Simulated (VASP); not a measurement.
# BaGe2 (I4_1/amd) in VASP: single point with r2SCAN

Aim: the single point of BaGe2 with r2SCAN.

Program: VASP 6.6.1. These are calculated values, not measurements. Logs are shortened: lines on timing, memory, paths and dates and some standing lists are left out, and cuts for length are marked.

### Step 1. The cell of the first run

It takes space group I4_1/amd (No. 141, tetragonal). Conventional cell: a = 4.755 Å, b = 4.755 Å, c = 14.731 Å, α = 90.00°, β = 90.00°, γ = 90.00°. Within 4.5 Å of Ba (site symmetry -4m2) lie 12 Ge at 3.40 to 3.59 Å and 4 Ba at 4.38 Å. Ge (site symmetry 2mm) has 3 Ge at 2.50 to 2.65 Å and 6 Ba at 3.40 to 3.59 Å within 3.6 Å.

### Step 2. Single point, r2SCAN

The input, POSCAR:

```
BaGe2
1.0
   -2.3775000000      2.3775000000      7.3655000000
    2.3775000000     -2.3775000000      7.3655000000
    2.3775000000      2.3775000000     -7.3655000000
Ba Ge
2 4
Direct
    0.0000000000      0.0000000000      0.0000000000
    0.7500000000      0.2500000000      0.5000000000
    0.4150000000      0.4150000000      0.0000000000
    0.1650000000      0.6650000000      0.5000000000
    0.3350000000      0.8350000000      0.5000000000
    0.5850000000      0.5850000000      0.0000000000
```

The input, INCAR.step1:

```
ALGO = Normal
EDIFF = 1E-4
ENCUT = 520
GGA = PE
ISMEAR = 0
LASPH = T
LCHARG = F
LREAL = F
LWAVE = T
NBANDS = 47
NELM = 100
PREC = Accurate
SIGMA = 0.1
```

The input, INCAR.step2:

```
ALGO = Normal
EDIFF = 1E-7
ENCUT = 520
ISIF = 2
ISMEAR = 0
ISTART = 1
LASPH = T
LCHARG = T
LELF = T
LMIXTAU = T
LREAL = F
LVHAR = T
LWAVE = F
METAGGA = R2SCAN
NBANDS = 47
NELM = 100
PREC = Accurate
SIGMA = 0.1
```

The input, KPOINTS:

```
k-points
0
Gamma
  6 6 6
```

Potentials or basis: VASP PAW PBE potentials, release 64 (Ba_sv, Ge_d).

Run with:

```bash
cat potpaw_PBE.64/Ba_sv/POTCAR potpaw_PBE.64/Ge_d/POTCAR > POTCAR
cp INCAR.step1 INCAR
mpirun -np 1 vasp_std > vasp.out
cp INCAR.step2 INCAR
mpirun -np 1 vasp_std > vasp.out
```

OUTCAR:

```text
EDIFF = 1E-7
   ENCUT = 520
   ISIF = 2
   ISMEAR = 0
   ISTART = 1
   LASPH = T
   LREAL = F
   METAGGA = R2SCAN
   NELM = 100
   PREC = Accurate

 ion  position               nearest neighbor table
   1  0.000  0.000  0.000-   4 3.40   5 3.40   4 3.40   5 3.40   3 3.59   6 3.59   6 3.59   6 3.59
                             3 3.59   3 3.59   6 3.59   3 3.59   2 4.38   2 4.38   2 4.38   2 4.38
   2  0.750  0.250  0.500-   3 3.40   6 3.40   3 3.40   6 3.40   4 3.59   5 3.59   5 3.59   5 3.59
                             4 3.59   5 3.59   4 3.59   4 3.59   1 4.38   1 4.38   1 4.38   1 4.38
   3  0.415  0.415  0.000-   6 2.50   5 2.65   5 2.65   2 3.40   2 3.40   1 3.59   1 3.59   1 3.59
                             1 3.59
   4  0.165  0.665  0.500-   5 2.50   6 2.65   6 2.65   1 3.40   1 3.40   2 3.59   2 3.59   2 3.59
                             2 3.59
   5  0.335  0.835  0.500-   4 2.50   3 2.65   3 2.65   1 3.40   1 3.40   2 3.59   2 3.59   2 3.59
                             2 3.59
   6  0.585  0.585  0.000-   3 2.50   4 2.65   4 2.65   2 3.40   2 3.40   1 3.59   1 3.59   1 3.59
                             1 3.59

  LATTYP: Found a body centered tetragonal cell.
 ALAT       =     4.7550000000
 C/A-ratio  =     3.0980021030

  Lattice vectors:

 A1 = (  -2.3775000000,   2.3775000000,   7.3655000000)
 A2 = (   2.3775000000,  -2.3775000000,   7.3655000000)
 A3 = (   2.3775000000,   2.3775000000,  -7.3655000000)

Analysis of symmetry for initial positions (statically):
=====================================================================
 Subroutine PRICEL returns:
 Original cell was already a primitive cell.

 Routine SETGRP: Setting up the symmetry group for a
 body centered tetragonal supercell.

 Subroutine GETGRP returns: Found 16 space group operations
 (whereof  8 operations were pure point group operations)
 out of a pool of 16 trial point group operations.

The static configuration has the point symmetry D_2d.
 The point group associated with its full space group is D_4h.

Analysis of symmetry for dynamics (positions and initial velocities):
=====================================================================
 Subroutine PRICEL returns:
 Original cell was already a primitive cell.

 Routine SETGRP: Setting up the symmetry group for a
 body centered tetragonal supercell.

 Subroutine GETGRP returns: Found 16 space group operations
 (whereof  8 operations were pure point group operations)
 out of a pool of 16 trial point group operations.

The dynamic configuration has the point symmetry D_2d.
 The point group associated with its full space group is D_4h.

 Subroutine INISYM returns: Found 16 space group operations
 (whereof  8 operations are pure point group operations),
 and found     1 'primitive' translations

----------------------------------------------------------------------------------------

                                     Primitive cell

  volume of cell :     166.5341

  direct lattice vectors                    reciprocal lattice vectors
    -2.377500000  2.377500000  7.365500000     0.000000000  0.210304942  0.067884054
     2.377500000 -2.377500000  7.365500000     0.210304942  0.000000000  0.067884054
     2.377500000  2.377500000 -7.365500000     0.210304942  0.210304942  0.000000000

  length of vectors
     8.096641449  8.096641449  8.096641449     0.220989623  0.220989623  0.297416101

  position of ions in fractional coordinates (direct lattice)
     0.000000000  0.000000000  0.000000000
     0.750000000  0.250000000  0.500000000
     0.415000000  0.415000000  0.000000000
     0.165000000  0.665000000  0.500000000
     0.335000000  0.835000000  0.500000000
     0.585000000  0.585000000  0.000000000

  ion indices of the primitive-cell ions
   primitive index   ion index
                 1           1
                 2           2
                 3           3
                 4           4
                 5           5
                 6           6

----------------------------------------------------------------------------------------

 KPOINTS: k-points

Automatic generation of k-mesh.
 Grid dimensions read from file:
 generate k-points for:    6    6    6

 Generating k-lattice:

  Cartesian coordinates                     Fractional coordinates (reciprocal lattice)
     0.000000000  0.035050824  0.011314009     0.166666667 -0.000000000  0.000000000
     0.035050824  0.000000000  0.011314009    -0.000000000  0.166666667  0.000000000
     0.035050824  0.035050824  0.000000000     0.000000000  0.000000000  0.166666667

  Length of vectors
     0.036831604  0.036831604  0.049569350

  Shift w.r.t. Gamma in fractional coordinates (k-lattice)
     0.000000000  0.000000000  0.000000000

 Subroutine IBZKPT returns following result:
 ===========================================

 Found     30 irreducible k-points:

 Following reciprocal coordinates:
            Coordinates               Weight
  0.000000  0.000000  0.000000      1.000000
  0.166667  0.000000  0.000000      8.000000
  0.333333  0.000000  0.000000      8.000000
  0.500000  0.000000  0.000000      4.000000
  0.166667  0.166667  0.000000      8.000000
  0.333333  0.166667  0.000000     16.000000
[... 16 lines left out ...]
 -0.333333 -0.333333  0.166667      8.000000
 -0.166667 -0.333333  0.166667      8.000000
 [... further k-points ...]
   k-points           NKPTS =     30   k-points in BZ     NKDIM =     30   number of bands    NBANDS=     47
   number of dos      NEDOS =    301   number of ions     NIONS =      6
   total plane-waves  NPLWV = 216000
   dimension x,y,z NGX =    60 NGY =   60 NGZ =   60
   dimension x,y,z NGXF=   120 NGYF=  120 NGZF=  120
   ions per type =               2   4
   NGX,Y,Z   is equivalent  to a cutoff of  12.32, 12.32, 12.32 a.u.
   NGXF,Y,Z  is equivalent  to a cutoff of  24.64, 24.64, 24.64 a.u.
 SYSTEM =  unknown system
   PREC   = accura    normal or accurate (medium, high low for compatibility)
   ISTART =      1    job   : 0-new  1-cont  2-samecut
   ICHARG =      0    charge: 1-file 2-atom 10-const
   ISPIN  =      1    spin polarized calculation?
   LNONCOLLINEAR =      F non collinear calculations
   LSORBIT =      F    spin-orbit coupling
   LASPH  =      T    aspherical Exc in radial PAW
   ENCUT  =  520.0 eV  38.22 Ry    6.18 a.u.  15.05 15.05 15.05*2*pi/ulx,y,z
   NELM   =    100;   NELMIN=  2; NELMDL=  0     # of ELM steps
   EDIFF  = 0.1E-06   stopping-criterion for ELM
   LREAL  =      F    real-space projection
   EDIFFG = 0.1E-05   stopping-criterion for IOM
   NSW    =      0    number of steps for IOM
   IBRION =     -1    ionic relax: 0-MD 1-quasi-New 2-CG
   NFREE  =      0    steps in history (QN), initial steepest desc. (CG)
   ISIF   =      2    stress and relaxation
   ISYM   =      2    0-nonsym 1-usesym 2-fastsym
   POTIM  = 0.5000    time-step for ionic-motion
   TEBEG  =    0.0;   TEEND  =   0.0 temperature during run
   PSTRESS=    0.0 pullay stress
   NELECT =      76.0000    total number of electrons
   NUPDOWN=      -1.0000    fix difference up-down
   EMIN   =  10.00;   EMAX   =-10.00  energy-range for DOS
   EFERMI =   0.00;   METHOD = LEGACY
   ISMEAR =     0;   SIGMA  =   0.10  broadening in eV -4-tet -1-fermi 0-gaus
   EFERMI_NEDOS =   21; number of points for ismear=-14 and -15
   IALGO  =     38    algorithm
   IMIX   =      4    mixing-type and parameters
     AMIX     =   0.40;   BMIX     =  1.00
     AMIX_MAG =   1.60;   BMIX_MAG =  1.00
  volume/ion in A,a.u.               =      27.76       187.30
  Fermi-wavevector in a.u.,A,eV,Ry     =   1.260409  2.381828 21.614646  1.588632
  Thomas-Fermi vector in A             =   2.393920
   LORBIT       =      0    0 simple, 1 ext, 2 COOP (PROOUT), +10 PAW based schemes
   METAGGA = R2SCAN    functional components
   LHFCALC =     F    Hartree Fock is set to
   AEXX    =    0.0000 exact exchange contribution
   IVDW    =     0    specifies the selected vdW correction
   LEPSILON=     F    determine dielectric tensor
   LRPA    =     F    only Hartree local field effects (RPA)
 non-spin polarized calculation
 Gauss-broadening in eV      SIGMA  =   0.10
  energy-cutoff  :      520.00
  volume of cell :      166.53
 maximum number of plane-waves:      4504
   NGX = 31   NGY = 31   NGZ = 31

 number of electron      75.9999992 magnetization

 Free energy of the ion-electron system (eV)
  ---------------------------------------------------
  ext. energy  EPLUGINS =         0.00000000
  ---------------------------------------------------
  free energy    TOTEN  =      -111.67823788 eV

  energy without entropy =     -111.66356735  energy(sigma->0) =     -111.67090262

 E-fermi :   3.9633     XC(G=0): -10.3869

 val. band max:        3.9550705037   @ k =   0.5000   0.0000   0.0000
 cond. band min:       3.9888443463   @ k =  -0.1667   0.5000   0.1667
 fundamental gap:      0.0337738426
 Fermi energy:         3.9633464580

 k-point     1 :       0.0000    0.0000    0.0000
  band No.  band energies     occupation
      1     -24.5509      2.00000
      2     -24.5093      2.00000
      3     -21.0679      2.00000
      4     -21.0579      2.00000
      5     -21.0229      2.00000
      6     -21.0229      2.00000
[... 39 lines left out ...]
     46       7.5013      0.00000
     47       7.6075      0.00000

 k-point     2 :       0.1667    0.0000    0.0000
  band No.  band energies     occupation
      1     -24.5466      2.00000
      2     -24.5095      2.00000
      3     -21.0738      2.00000
      4     -21.0629      2.00000
      5     -21.0230      2.00000
      6     -21.0206      2.00000
[... 39 lines left out ...]
     46       7.5453      0.00000
     47       7.8457      0.00000

 k-point     3 :       0.3333    0.0000    0.0000
  band No.  band energies     occupation
      1     -24.5371      2.00000
      2     -24.5108      2.00000
      3     -21.0829      2.00000
      4     -21.0746      2.00000
      5     -21.0233      2.00000
      6     -21.0186      2.00000
[... 1039 lines left out ...]
     46       8.0046      0.00000
     47       8.1195      0.00000

 k-point    24 :      -0.1667   -0.3333    0.1667
  band No.  band energies     occupation
      1     -24.5417      2.00000
      2     -24.5145      2.00000
      3     -21.0725      2.00000
      4     -21.0644      2.00000
      5     -21.0232      2.00000
      6     -21.0216      2.00000
[... 39 lines left out ...]
     46       8.1700      0.00000
     47       8.3207      0.00000

 [... further k-points ...]

------------------------ aborting loop because EDIFF is reached ----------------------------------------

  FORCE on cell =-STRESS in cart. coord.  units (eV):
  Direction    XX          YY          ZZ          XY          YZ          ZX
  --------------------------------------------------------------------------------------
  -------------------------------------------------------------------------------------
  Total        1.2767813      1.2767813     -0.2532523      0.0000000      0.0000000      0.0000000
  in kB       12.2835474     12.2835474     -2.4364677      0.0000000      0.0000000      0.0000000
  external PRESSURE =       7.3768757 kB  Pullay stress =       0.0000000 kB

 VOLUME and BASIS-vectors are now :
 -----------------------------------------------------------------------------
  energy-cutoff  :      520.00
  volume of cell :      166.53
      direct lattice vectors                 reciprocal lattice vectors
    -2.377500000  2.377500000  7.365500000     0.000000000  0.210304942  0.067884054
     2.377500000 -2.377500000  7.365500000     0.210304942  0.000000000  0.067884054
     2.377500000  2.377500000 -7.365500000     0.210304942  0.210304942  0.000000000

 POSITION                                       TOTAL-FORCE (eV/Angst)
 -----------------------------------------------------------------------------------
      0.00000      0.00000      0.00000         0.000000      0.000000     -0.000000
     -0.00000      2.37750      3.68275         0.000000      0.000000     -0.000000
      0.00000      0.00000      6.11336         0.000000      0.000000      0.429155
      2.37750      0.00000      2.43061         0.000000      0.000000      0.429155
      2.37750     -0.00000      4.93489        -0.000000     -0.000000     -0.429155
      0.00000      0.00000      8.61764        -0.000000     -0.000000     -0.429155
 -----------------------------------------------------------------------------------
    total drift:                               -0.000000     -0.000000      0.000000

  FREE ENERGIE OF THE ION-ELECTRON SYSTEM (eV)
  ---------------------------------------------------
  free  energy   TOTEN  =      -111.6782378828 eV

  energy  without entropy=     -111.6635673543  energy(sigma->0) =     -111.67090262
```

Wall time 35 min (1 thread of Intel Xeon Platinum 8259CL at 2.50GHz (Skylake/Cascade Lake), shared host); peak memory 0.64 GiB.

Results:

```yaml
Free_energy: -111.6782 eV
Pressure: 0.7 GPa
Largest_force: 0.429 eV/Å
Band_gap_on_the_k_mesh: zero (bands 38 and 39 overlap by 0.47 eV)
```

Forces in eV/Å, atoms in the order of the input:
```
Ba   0.000  0.000  0.000
Ba   0.000  0.000  0.000
Ge   0.000  0.000  0.429
Ge   0.000  0.000  0.429
Ge   0.000  0.000 -0.429
Ge   0.000  0.000 -0.429
```

Stress tensor (GPa, compression positive):
```
 1.23  0.00  0.00
 0.00  1.23  0.00
 0.00  0.00 -0.24
```

Caveat: the PAW data sets were made with another functional, which shifts forces and pressure a little; spin-orbit coupling is left out, which moves the levels of the heavy elements.

The gap in the log of VASP goes by the Fermi energy; the results here count the filled bands.